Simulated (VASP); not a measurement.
# AlIr (Pm-3m) in VASP: further runs

AlIr is run at these levels: PBEsol; tasks: single point.

All numbers are computed with VASP 6.6.1; they aren't measurements. Logs are shortened: lines on timing, memory, paths and dates and some standing lists are left out, and cuts for length are marked.

### Step 1. The cell of the first run

Symmetry: Pm-3m, No. 221, cubic system. Conventional cell: a = 2.995 Å, b = 2.995 Å, c = 2.995 Å, α = 90.00°, β = 90.00°, γ = 90.00°. Within 3.4 Å of Al (site symmetry m-3m) lie 8 Ir at 2.59 Å and 6 Al at 2.99 Å. Ir (site symmetry m-3m) has 8 Al at 2.59 Å and 6 Ir at 2.99 Å within 3.4 Å.

### Step 2. Single point, PBEsol

Contents of INCAR:

```
ALGO = Normal ; EDIFF = 1E-6
ENCUT = 520 ; GGA = PS
ISIF = 2 ; ISMEAR = -1
LASPH = True ; LCHARG = True
LELF = True ; LREAL = False
LVHAR = True ; LWAVE = False
NBANDS = 13 ; NELM = 60
PREC = Accurate ; SIGMA = 0.05
```

Contents of KPOINTS:

```
k-points
0
Gamma
  10 10 10
```

Contents of POSCAR:

```
AlIr
1.0
    2.9945548500      0.0000000000      0.0000000000
    0.0000000000      2.9945548500      0.0000000000
    0.0000000000      0.0000000000      2.9945548500
Al Ir
1 1
Direct
    0.0000000000      0.0000000000      0.0000000000
    0.5000000000      0.5000000000      0.5000000000
```

Potentials or basis: VASP PAW PBE potentials, release 64 (Al, Ir).

Started as:

```
cat potpaw_PBE.64/Al/POTCAR potpaw_PBE.64/Ir/POTCAR > POTCAR
mpirun -np 1 vasp_std > vasp.out
```

OUTCAR:

```text
EDIFF = 1E-6
   ENCUT = 520
   GGA = PS
   ISIF = 2
   ISMEAR = -1
   LASPH = True
   LREAL = False
   NELM = 60
   PREC = Accurate

 ion  position               nearest neighbor table
   1  0.000  0.000  0.000-   2 2.59   2 2.59   2 2.59   2 2.59   2 2.59   2 2.59   2 2.59   2 2.59

   2  0.500  0.500  0.500-   1 2.59   1 2.59   1 2.59   1 2.59   1 2.59   1 2.59   1 2.59   1 2.59

  LATTYP: Found a simple cubic cell.
 ALAT       =     2.9945548500

  Lattice vectors:

 A1 = (   2.9945548500,   0.0000000000,   0.0000000000)
 A2 = (   0.0000000000,   2.9945548500,   0.0000000000)
 A3 = (   0.0000000000,   0.0000000000,   2.9945548500)

Analysis of symmetry for initial positions (statically):
=====================================================================
 Subroutine PRICEL returns:
 Original cell was already a primitive cell.

 Routine SETGRP: Setting up the symmetry group for a
 simple cubic supercell.

 Subroutine GETGRP returns: Found 48 space group operations
 (whereof 48 operations were pure point group operations)
 out of a pool of 48 trial point group operations.

The static configuration has the point symmetry O_h .

Analysis of symmetry for dynamics (positions and initial velocities):
=====================================================================
 Subroutine PRICEL returns:
 Original cell was already a primitive cell.

 Routine SETGRP: Setting up the symmetry group for a
 simple cubic supercell.

 Subroutine GETGRP returns: Found 48 space group operations
 (whereof 48 operations were pure point group operations)
 out of a pool of 48 trial point group operations.

The dynamic configuration has the point symmetry O_h .

 Subroutine INISYM returns: Found 48 space group operations
 (whereof 48 operations are pure point group operations),
 and found     1 'primitive' translations

----------------------------------------------------------------------------------------

                                     Primitive cell

  volume of cell :      26.8532

  direct lattice vectors                    reciprocal lattice vectors
     2.994554850  0.000000000  0.000000000     0.333939450  0.000000000  0.000000000
     0.000000000  2.994554850  0.000000000     0.000000000  0.333939450  0.000000000
     0.000000000  0.000000000  2.994554850     0.000000000  0.000000000  0.333939450

  length of vectors
     2.994554850  2.994554850  2.994554850     0.333939450  0.333939450  0.333939450

  position of ions in fractional coordinates (direct lattice)
     0.000000000  0.000000000  0.000000000
     0.500000000  0.500000000  0.500000000

  ion indices of the primitive-cell ions
   primitive index   ion index
                 1           1
                 2           2

----------------------------------------------------------------------------------------

 KPOINTS: k-points

Automatic generation of k-mesh.
 Grid dimensions read from file:
 generate k-points for:   10   10   10

 Generating k-lattice:

  Cartesian coordinates                     Fractional coordinates (reciprocal lattice)
     0.033393945  0.000000000  0.000000000     0.100000000  0.000000000  0.000000000
     0.000000000  0.033393945  0.000000000     0.000000000  0.100000000  0.000000000
     0.000000000  0.000000000  0.033393945     0.000000000  0.000000000  0.100000000

  Length of vectors
     0.033393945  0.033393945  0.033393945

  Shift w.r.t. Gamma in fractional coordinates (k-lattice)
     0.000000000  0.000000000  0.000000000

 Subroutine IBZKPT returns following result:
 ===========================================

 Found     56 irreducible k-points:

 Following reciprocal coordinates:
            Coordinates               Weight
  0.000000  0.000000  0.000000      1.000000
  0.100000  0.000000  0.000000      6.000000
  0.200000  0.000000  0.000000      6.000000
  0.300000  0.000000  0.000000      6.000000
  0.400000  0.000000  0.000000      6.000000
  0.500000  0.000000  0.000000      3.000000
[... 16 lines left out ...]
  0.200000  0.100000  0.100000     24.000000
  0.300000  0.100000  0.100000     24.000000
 [... further k-points ...]
   k-points           NKPTS =     56   k-points in BZ     NKDIM =     56   number of bands    NBANDS=     13
   number of dos      NEDOS =    301   number of ions     NIONS =      2
   total plane-waves  NPLWV =  13824
   dimension x,y,z NGX =    24 NGY =   24 NGZ =   24
   dimension x,y,z NGXF=    48 NGYF=   48 NGZF=   48
   ions per type =               1   1
   NGX,Y,Z   is equivalent  to a cutoff of  13.32, 13.32, 13.32 a.u.
   NGXF,Y,Z  is equivalent  to a cutoff of  26.65, 26.65, 26.65 a.u.
 SYSTEM =  unknown system
   PREC   = accura    normal or accurate (medium, high low for compatibility)
   ISTART =      0    job   : 0-new  1-cont  2-samecut
   ICHARG =      2    charge: 1-file 2-atom 10-const
   ISPIN  =      1    spin polarized calculation?
   LNONCOLLINEAR =      F non collinear calculations
   LSORBIT =      F    spin-orbit coupling
   LASPH  =      T    aspherical Exc in radial PAW
   ENCUT  =  520.0 eV  38.22 Ry    6.18 a.u.   5.57  5.57  5.57*2*pi/ulx,y,z
   NELM   =     60;   NELMIN=  2; NELMDL= -5     # of ELM steps
   EDIFF  = 0.1E-05   stopping-criterion for ELM
   LREAL  =      F    real-space projection
   EDIFFG = 0.1E-04   stopping-criterion for IOM
   NSW    =      0    number of steps for IOM
   IBRION =     -1    ionic relax: 0-MD 1-quasi-New 2-CG
   NFREE  =      0    steps in history (QN), initial steepest desc. (CG)
   ISIF   =      2    stress and relaxation
   ISYM   =      2    0-nonsym 1-usesym 2-fastsym
   POTIM  = 0.5000    time-step for ionic-motion
   TEBEG  =    0.0;   TEEND  =   0.0 temperature during run
   PSTRESS=    0.0 pullay stress
   NELECT =      12.0000    total number of electrons
   NUPDOWN=      -1.0000    fix difference up-down
   EMIN   =  10.00;   EMAX   =-10.00  energy-range for DOS
   EFERMI =   0.00;   METHOD = LEGACY
   ISMEAR =    -1;   SIGMA  =   0.05  broadening in eV -4-tet -1-fermi 0-gaus
   EFERMI_NEDOS =   21; number of points for ismear=-14 and -15
   IALGO  =     38    algorithm
   IMIX   =      4    mixing-type and parameters
     AMIX     =   0.40;   BMIX     =  1.00
     AMIX_MAG =   1.60;   BMIX_MAG =  1.00
  volume/ion in A,a.u.               =      13.43        90.61
  Fermi-wavevector in a.u.,A,eV,Ry     =   1.251612  2.365203 21.313962  1.566532
  Thomas-Fermi vector in A             =   2.385551
   LORBIT       =      0    0 simple, 1 ext, 2 COOP (PROOUT), +10 PAW based schemes
   GGA     = PS    functional components
   LHFCALC =     F    Hartree Fock is set to
   AEXX    =    0.0000 exact exchange contribution
   IVDW    =     0    specifies the selected vdW correction
   LEPSILON=     F    determine dielectric tensor
   LRPA    =     F    only Hartree local field effects (RPA)
 non-spin polarized calculation
  energy-cutoff  :      520.00
  volume of cell :       26.85
 maximum number of plane-waves:       739
 NGX is ok and might be reduce to    24
   NGX = 11   NGY = 11   NGZ = 11

 number of electron      12.0000000 magnetization

 Free energy of the ion-electron system (eV)
  ---------------------------------------------------
  ext. energy  EPLUGINS =         0.00000000
  ---------------------------------------------------
  free energy    TOTEN  =       -15.79762626 eV

  energy without entropy =      -15.79298917  energy(sigma->0) =      -15.79530772

 E-fermi :  10.8353     XC(G=0): -12.7281

 val. band max:       10.7972588468   @ k =   0.5000   0.4000   0.1000
 cond. band min:      10.9236620074   @ k =   0.5000   0.3000   0.0000
 fundamental gap:      0.1264031605
 Fermi energy:        10.8352856771

 k-point     1 :       0.0000    0.0000    0.0000
  band No.  band energies     occupation
      1      -1.5512      2.00000
      2       4.8976      2.00000
      3       4.8976      2.00000
      4       8.9706      2.00000
      5       8.9706      2.00000
      6       8.9706      2.00000
      7      15.0104      0.00000
      8      15.0104      0.00000
      9      15.0104      0.00000
     10      20.6272      0.00000
     11      20.6272      0.00000
     12      22.2679      0.00000
     13      29.1470      0.00000

 k-point     2 :       0.1000    0.0000    0.0000
  band No.  band energies     occupation
      1      -1.3499      2.00000
      2       4.9639      2.00000
      3       4.9753      2.00000
      4       8.7143      2.00000
      5       8.7143      2.00000
      6       8.9967      2.00000
      7      14.0838      0.00000
      8      15.4145      0.00000
      9      15.4145      0.00000
     10      20.1276      0.00000
     11      21.1076      0.00000
     12      23.1344      0.00000
     13      28.5054      0.00000

 k-point     3 :       0.2000    0.0000    0.0000
  band No.  band energies     occupation
      1      -0.7651      2.00000
      2       5.0971      2.00000
      3       5.1452      2.00000
      4       8.1460      2.00000
      5       8.1460      2.00000
      6       9.0658      2.00000
      7      12.4896      0.00000
      8      16.4238      0.00000
      9      16.4238      0.00000
     10      19.0084      0.00000
     11      21.5214      0.00000
     12      25.5841      0.00000
     13      26.8660      0.00000
[... 305 lines left out ...]
 k-point    23 :       0.2000    0.1000    0.1000
  band No.  band energies     occupation
      1      -0.3794      2.00000
      2       5.2745      2.00000
      3       5.2996      2.00000
      4       7.8153      2.00000
      5       7.9209      2.00000
      6       8.5843      2.00000
      7      13.1659      0.00000
      8      15.6478      0.00000
      9      15.7445      0.00000
     10      20.0968      0.00000
     11      22.3214      0.00000
     12      25.2876      0.00000
     13      26.0149      0.00000

 k-point    24 :       0.3000    0.1000    0.1000
  band No.  band energies     occupation
      1       0.5099      2.00000
      2       5.0439      2.00000
      3       5.5455      2.00000
      4       7.2908      2.00000
      5       7.4979      2.00000
      6       8.6864      2.00000
      7      11.8383      0.00000
      8      16.6715      0.00000
      9      16.7098      0.00000
     10      19.2840      0.00000
     11      22.8349      0.00000
     12      23.7716      0.00000
     13      25.1645      0.00000

 [... further k-points ...]
[... 5 lines left out ...]
  --------------------------------------------------------------------------------------
  -------------------------------------------------------------------------------------
  Total       -0.1122358     -0.1122358     -0.1122358      0.0000000     -0.0000000     -0.0000000
  in kB       -6.6964592     -6.6964592     -6.6964592      0.0000000     -0.0000000     -0.0000000
  external PRESSURE =      -6.6964592 kB  Pullay stress =       0.0000000 kB

 VOLUME and BASIS-vectors are now :
 -----------------------------------------------------------------------------
  energy-cutoff  :      520.00
  volume of cell :       26.85
      direct lattice vectors                 reciprocal lattice vectors
     2.994554850  0.000000000  0.000000000     0.333939450  0.000000000  0.000000000
     0.000000000  2.994554850  0.000000000     0.000000000  0.333939450  0.000000000
     0.000000000  0.000000000  2.994554850     0.000000000  0.000000000  0.333939450

 POSITION                                       TOTAL-FORCE (eV/Angst)
 -----------------------------------------------------------------------------------
      0.00000      0.00000      0.00000         0.000000      0.000000      0.000000
      1.49728      1.49728      1.49728         0.000000      0.000000      0.000000
 -----------------------------------------------------------------------------------
    total drift:                                0.000000     -0.000000     -0.000000

  FREE ENERGIE OF THE ION-ELECTRON SYSTEM (eV)
  ---------------------------------------------------
  free  energy   TOTEN  =       -15.7976262644 eV

  energy  without entropy=      -15.7929891697  energy(sigma->0) =      -15.79530772
```

Wall time 10 s (1 thread of Intel Xeon 6975P-C, shared host); peak memory 0.15 GiB.

Results:

| Property | Result |
| --- | --- |
| Free energy | -15.7976 eV |
| Pressure | -0.7 GPa |
| Band gap on the k mesh | zero (band 6 reaches 12.20 eV, above the bottom of band 7 at 10.51 eV) |

Caveat: the PAW data sets were made with another functional, which shifts forces and pressure a little; spin-orbit coupling is left out, which moves the levels of the heavy elements.

### Step 3. Single point, PBEsol

Contents of INCAR:

```
SYSTEM = AlIr
  PREC = Accurate
  ENCUT = 520
  EDIFF = 1E-6
  ISMEAR = 0
  SIGMA = 0.01
  LREAL = .FALSE.
  LASPH = .TRUE.
  NELM = 60
  ALGO = Normal
  ISIF = 2
  LWAVE = .FALSE.
  LCHARG = .TRUE.
  GGA = PS
  LELF = .TRUE.
  LVHAR = .TRUE.
  NBANDS = 13
```

Contents of KPOINTS:

```
regular mesh
0
G
  10 10 10
  0 0 0
```

POSCAR is that of step 2.

Potentials or basis: VASP PAW PBE potentials, release 64 (Al, Ir).

Started as:

```
cat potpaw_PBE.64/Al/POTCAR potpaw_PBE.64/Ir/POTCAR > POTCAR
mpirun -np 1 vasp_std > vasp.out
```

It took 11 s on 1 thread of Intel Xeon 6975P-C, shared host; peak memory 0.15 GiB.

It converged, with:

* Free energy: -15.7958 eV
* Pressure: -0.7 GPa
* Band gap on the k mesh: zero (band 6 reaches 12.20 eV, above the bottom of band 7 at 10.51 eV)

Levels at points of the mesh, in eV from the Fermi level:
```tsv
k point	band 2	band 3	band 4	band 5	band 6	band 7	band 8	band 9	band 10	band 11
(0.00, 0.00, 0.00)	-5.91	-5.91	-1.84	-1.84	-1.84	4.20	4.20	4.20	9.82	9.82
(0.50, 0.00, 0.00)	-7.37	-5.12	-3.77	-3.77	-1.55	0.20	5.89	9.07	9.07	11.51
(0.50, 0.50, 0.00)	-5.81	-3.33	-3.33	-3.32	-3.32	-0.30	2.16	5.09	9.02	12.69
(0.50, 0.50, 0.50)	-6.83	-6.83	-0.19	-0.19	1.00	1.92	1.92	1.92	6.42	7.59
```

Caveat: the PAW data sets were made with another functional, which shifts forces and pressure a little; spin-orbit coupling is left out, which moves the levels of the heavy elements.

[end of part 1 of 2]
